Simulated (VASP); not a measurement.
# Be5Au (F-43m) in VASP: further runs, part 2 of 2

VASP 6.6.1.

### Step 4. Single point, r2SCAN

This run uses another cell than the first one, of 9.07 Å³/atom.

POSCAR

```
Be5Au
1.0
    0.0000000000      3.0076243000      3.0076243000
    3.0076243000      0.0000000000      3.0076243000
    3.0076243000      3.0076243000      0.0000000000
Be Au
5 1
Direct
    0.6247151075      0.6247151075      0.6247151075
    0.1258546775      0.6247151075      0.6247151075
    0.6247151075      0.6247151075      0.1258546775
    0.6247151075      0.1258546775      0.6247151075
    0.2500000000      0.2500000000      0.2500000000
    0.0000000000      0.0000000000      0.0000000000
```

INCAR.step1

```
SYSTEM = Be5Au
  PREC = Accurate
  ENCUT = 520
  ISMEAR = -1
  SIGMA = 0.1
  LREAL = .FALSE.
  LASPH = .TRUE.
  NELM = 80
  NBANDS = 20
  GGA = PE
  ALGO = Normal
  EDIFF = 1E-4
  LWAVE = .TRUE.
  LCHARG = .FALSE.
```

INCAR.step2

```
SYSTEM = Be5Au
  PREC = Accurate
  ENCUT = 520
  EDIFF = 1E-6
  ISMEAR = -1
  SIGMA = 0.1
  LREAL = .FALSE.
  LASPH = .TRUE.
  NELM = 80
  ALGO = Normal
  ISIF = 2
  LWAVE = .FALSE.
  LCHARG = .FALSE.
  METAGGA = R2SCAN
  LMIXTAU = .TRUE.
  NBANDS = 20
  ISTART = 1
```

KPOINTS

```
Automatic mesh
0
G
  10 10 10
  0 0 0
```

Started as:

```
> cat potpaw_PBE.64/Be/POTCAR potpaw_PBE.64/Au/POTCAR > POTCAR
> cp INCAR.step1 INCAR
> mpirun -np 1 vasp_std > vasp.out
> cp INCAR.step2 INCAR
> mpirun -np 1 vasp_std > vasp.out
```

Run time: 1.9 min. Hardware: 1 thread of AMD EPYC 7R13, shared host; peak memory 0.21 GiB.

The run converged. Its results:

```yaml
Free_energy: -72.8195 eV
Pressure: 6.5 GPa
Largest_force: 0.021 eV/Å
Band_gap_on_the_k_mesh: zero (an odd number of electrons rules out a gap without spin polarisation)
```

Forces on the atoms (eV/Å):
```
Be  -0.012 -0.012 -0.012
Be  -0.012  0.012  0.012
Be   0.012  0.012 -0.012
Be   0.012 -0.012  0.012
Be   0.000  0.000  0.000
Au   0.000  0.000  0.000
```

Levels at points of the mesh, in eV from the Fermi level:
```csv
k point,band 6,band 7,band 8,band 9,band 10,band 11,band 12,band 13,band 14,band 15
"(0.00, 0.00, 0.00)",-7.59,-4.75,-1.57,-1.57,-1.57,1.71,1.91,1.91,1.91,4.03
"(0.50, 0.00, 0.00)",-7.07,-7.00,-4.15,-2.96,-2.96,0.89,0.89,1.99,4.58,5.83
"(0.50, 0.50, 0.00)",-6.90,-6.90,-5.39,-5.39,-3.80,-1.71,4.63,5.57,5.57,6.53
```

Caveat: the cell stands under pressure; the PAW data sets were made with another functional, which shifts forces and pressure a little; spin-orbit coupling is left out, which moves the levels of the heavy elements.

### Step 5. Single point, r2SCAN

This run uses another cell than the first one, of 9.26 Å³/atom.

POSCAR, as its differences from that of step 4:

```diff
@@ -2,5 +2,5 @@
 1.0
-    0.0000000000      3.0076243000      3.0076243000
-    3.0076243000      0.0000000000      3.0076243000
-    3.0076243000      3.0076243000      0.0000000000
+    0.0000000000      3.0283671900      3.0283671900
+    3.0283671900      0.0000000000      3.0283671900
+    3.0283671900      3.0283671900      0.0000000000
 Be Au
```

INCAR.step1

```
SYSTEM = Be5Au
PREC     = Accurate       ! precision mode
ENCUT    = 520            ! plane-wave cutoff, eV
ISMEAR   = -1             ! smearing method
SIGMA    = 0.1            ! smearing width, eV
LREAL    = .False.        ! projectors in reciprocal space
LASPH    = .True.         ! aspherical terms in the spheres
NELM     = 60             ! most SCF steps
NBANDS   = 20             ! bands
GGA      = PE             ! functional
ALGO     = Normal         ! electronic algorithm
EDIFF    = 1E-4           ! SCF threshold, eV
LWAVE    = .True.         ! write WAVECAR
LCHARG   = .False.        ! write CHGCAR
```

INCAR.step2

```
SYSTEM = Be5Au
PREC     = Accurate       ! precision mode
ENCUT    = 520            ! plane-wave cutoff, eV
EDIFF    = 1E-6           ! SCF threshold, eV
ISMEAR   = -1             ! smearing method
SIGMA    = 0.1            ! smearing width, eV
LREAL    = .False.        ! projectors in reciprocal space
LASPH    = .True.         ! aspherical terms in the spheres
NELM     = 60             ! most SCF steps
ALGO     = Normal         ! electronic algorithm
ISIF     = 2              ! what is computed and relaxed
LWAVE    = .False.        ! write WAVECAR
LCHARG   = .False.        ! write CHGCAR
METAGGA  = R2SCAN         ! meta-GGA
LMIXTAU  = .True.       
NBANDS   = 20             ! bands
ISTART   = 1
```

KPOINTS

```
Automatic mesh
0
Gamma
  10 10 10
  0 0 0
```

Potentials or basis: VASP PAW PBE potentials, release 64 (Be, Au).

Started as:

```
> cat potpaw_PBE.64/Be/POTCAR potpaw_PBE.64/Au/POTCAR > POTCAR
> cp INCAR.step1 INCAR
> mpirun -np 1 vasp_std > vasp.out
> cp INCAR.step2 INCAR
> mpirun -np 1 vasp_std > vasp.out
```

OUTCAR:

```text
SYSTEM = Be5Au
   PREC = Accurate
   ENCUT = 520
   EDIFF = 1E-6
   ISMEAR = -1
   LREAL = .False.
   LASPH = .True.
   NELM = 60
   ISIF = 2
   METAGGA = R2SCAN
   ISTART = 1

 ion  position               nearest neighbor table
   1  0.625  0.625  0.625-   2 2.14   3 2.14   4 2.14   2 2.15   4 2.15   3 2.15   6 2.51   6 2.51
                             6 2.51
   2  0.126  0.625  0.625-   1 2.14   3 2.14   4 2.14   4 2.15   3 2.15   1 2.15   6 2.51   6 2.51
                             6 2.51
   3  0.625  0.625  0.126-   1 2.14   2 2.14   4 2.14   4 2.15   2 2.15   1 2.15   6 2.51   6 2.51
                             6 2.51
   4  0.625  0.126  0.625-   1 2.14   2 2.14   3 2.14   2 2.15   3 2.15   1 2.15   6 2.51   6 2.51
                             6 2.51
   5  0.250  0.250  0.250-   6 2.62   6 2.62   6 2.62   6 2.62
   6  0.000  0.000  0.000-   2 2.51   3 2.51   4 2.51   1 2.51   1 2.51   1 2.51   4 2.51   2 2.51
                             4 2.51   3 2.51   2 2.51   3 2.51   5 2.62   5 2.62   5 2.62   5 2.62

  LATTYP: Found a face centered cubic cell.
 ALAT       =     6.0567343800

  Lattice vectors:

[... 188 lines left out ...]
 cond. band min:       8.9228031548   @ k =   0.3000   0.1000   0.0000
 fundamental gap:      0.1159568014
 Fermi energy:         8.8968557602

 k-point     1 :       0.0000    0.0000    0.0000
  band No.  band energies     occupation
      1      -3.8819      2.00000
      2       0.9135      2.00000
      3       0.9135      2.00000
      4       0.9135      2.00000
      5       1.4391      2.00000
      6       1.4391      2.00000
[... 541 lines left out ...]
     19      17.5430      0.00000
     20      17.8789      0.00000

 [... further k-points ...]

------------------------ aborting loop because EDIFF is reached ----------------------------------------

  FORCE on cell =-STRESS in cart. coord.  units (eV):
  Direction    XX          YY          ZZ          XY          YZ          ZX
  --------------------------------------------------------------------------------------
  -------------------------------------------------------------------------------------
  Total        1.0981289      1.0981289      1.0981289      0.0000000     -0.0000000      0.0000000
  in kB       31.6743939     31.6743939     31.6743939      0.0000000     -0.0000000      0.0000000
  external PRESSURE =      31.6743939 kB  Pullay stress =       0.0000000 kB

 VOLUME and BASIS-vectors are now :
 -----------------------------------------------------------------------------
  energy-cutoff  :      520.00
  volume of cell :       55.55
      direct lattice vectors                 reciprocal lattice vectors
     0.000000000  3.028367190  3.028367190    -0.165105474  0.165105474  0.165105474
     3.028367190  0.000000000  3.028367190     0.165105474 -0.165105474  0.165105474
     3.028367190  3.028367190  0.000000000     0.165105474  0.165105474 -0.165105474

 POSITION                                       TOTAL-FORCE (eV/Angst)
 -----------------------------------------------------------------------------------
      3.78373      3.78373      3.78373        -0.006361     -0.006361     -0.006361
      3.78373      2.27300      2.27300        -0.006361      0.006361      0.006361
      2.27300      2.27300      3.78373         0.006361      0.006361     -0.006361
      2.27300      3.78373      2.27300         0.006361     -0.006361      0.006361
      1.51418      1.51418      1.51418        -0.000000     -0.000000     -0.000000
      0.00000      0.00000      0.00000        -0.000000     -0.000000     -0.000000
 -----------------------------------------------------------------------------------
    total drift:                                0.000000      0.000000      0.000000

  FREE ENERGIE OF THE ION-ELECTRON SYSTEM (eV)
  ---------------------------------------------------
  free  energy   TOTEN  =       -72.8537508267 eV

  energy  without entropy=      -72.8229710772  energy(sigma->0) =      -72.83836095
```

OSZICAR.step1:

```text
N       E                     dE             d eps       ncg     rms          rms(c)
DAV:   1     0.613268304959E+02    0.61327E+02   -0.90892E+03  1904   0.910E+02
DAV:   2    -0.250262918368E+02   -0.86353E+02   -0.81808E+02  2096   0.198E+02
DAV:   3    -0.278957180966E+02   -0.28694E+01   -0.28206E+01  2592   0.345E+01
DAV:   4    -0.279167950201E+02   -0.21077E-01   -0.21042E-01  2216   0.297E+00
DAV:   5    -0.279169970283E+02   -0.20201E-03   -0.20199E-03  2456   0.329E-01    0.159E+01
DAV:   6    -0.233625963409E+02    0.45544E+01   -0.29497E+01  1964   0.467E+01    0.148E+01
DAV:   7    -0.226607968621E+02    0.70180E+00   -0.26552E+00  2132   0.160E+01    0.347E+00
DAV:   8    -0.226053620586E+02    0.55435E-01   -0.21750E-01  2144   0.377E+00    0.814E-01
DAV:   9    -0.225916191350E+02    0.13743E-01   -0.12882E-02  2260   0.117E+00    0.267E-01
DAV:  10    -0.225906597887E+02    0.95935E-03   -0.10411E-03  2160   0.218E-01    0.426E-02
DAV:  11    -0.225906570438E+02    0.27449E-05   -0.39197E-05  1228   0.499E-02
   1 F= -.22590657E+02 E0= -.22574466E+02  d E =-.323821E-01
```

Wall time 2 min (1 thread of AMD EPYC 7R13, shared host); peak memory 0.21 GiB.

What came out:

- Free energy: -72.8538 eV
- Pressure: 3.2 GPa
- Largest force: 0.011 eV/Å
- Band gap on the k mesh: zero (an odd number of electrons rules out a gap without spin polarisation)

Forces in eV/Å, atoms in the order of the input:
```
Be  -0.006 -0.006 -0.006
Be  -0.006  0.006  0.006
Be   0.006  0.006 -0.006
Be   0.006 -0.006  0.006
Be   0.000  0.000  0.000
Au   0.000  0.000  0.000
```

Caveat: the cell stands under pressure; the PAW data sets were made with another functional, which shifts forces and pressure a little; spin-orbit coupling is left out, which moves the levels of the heavy elements.

### Step 6. The runs side by side

| cell | k mesh | gap on the mesh (eV) | pressure (GPa) | largest force (eV/Å) |
| --- | --- | --- | --- | --- |
| a = 4.312 Å, angles 60.0°, 6 atoms, atomic positions A | 9 × 9 × 9 | none | 0.2 | - |
| a = 4.224 Å, angles 60.0°, 6 atoms, atomic positions B | 10 × 10 × 10 | none | 10.3 | 0.01 |
| a = 4.253 Å, angles 60.0°, 6 atoms, atomic positions A | 10 × 10 × 10 | none | 6.5 | 0.02 |
| a = 4.283 Å, angles 60.0°, 6 atoms, atomic positions A | 10 × 10 × 10 | none | 3.2 | 0.01 |

Alike in all rows: task single point; level r2SCAN; potentials or basis VASP PAW PBE potentials, release 64 (Be, Au); no spin polarisation; cutoff (eV) 520; smearing fermi-dirac 0.1 eV.

Caveats: the PAW data sets were made with another functional, which shifts forces and pressure a little; spin-orbit coupling is left out, which moves the levels of the heavy elements; the cell stands under pressure (at least some runs).

Total energies depend on the potentials used, so only differences within one code and one set of settings carry meaning.

The gap in the log of VASP goes by the Fermi energy; the results here count the filled bands.